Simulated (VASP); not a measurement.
Al (fcc): the bulk modulus from VASP (plane waves, PAW) at several levels of theory. Static lattice, third-order Birch-Murnaghan fit over five volumes.

```csv
level,bulk modulus (GPa),error against measurement
LDA,86.0,+6.4 %
PBE,78.5,-2.8 %
PBEsol,84.0,+3.9 %
RPBE,76.5,-5.3 %
AM05,87.6,+8.4 %
PBE-D3(BJ),87.8,+8.7 %
PBE-D4,87.8,+8.7 %
optB88-vdW,67.6,-16.3 %
rev-vdW-DF2,75.6,-6.4 %
revTPSS,87.4,+8.1 %
SCAN,80.9,+0.1 %
r2SCAN,92.7,+14.7 %
r2SCAN+rVV10,93.7,+16.0 %
```

Measured: 80.8 GPa at 0 K (as given by H. Levämäki et al., Physical Review B (2014), arXiv:1402.3671; corrected for temperature and zero-point phonon effects).

The cell of the LDA run:

```xyz
1
Lattice="0.0000 1.9923 1.9923 1.9923 0.0000 1.9923 1.9923 1.9923 0.0000" Properties=species:S:1:pos:R:3 pbc="T T T"
Al     0.0000     0.0000     0.0000
```

Only levels that ran to the end are used. Left out are those held back, those with too coarse a band path, GW runs whose mesh misses a band edge, hybrids' fits of cells that aren't cubic and levels without matching references; a question may draw on a part of the rest.

The compound is Al in the fcc structure.
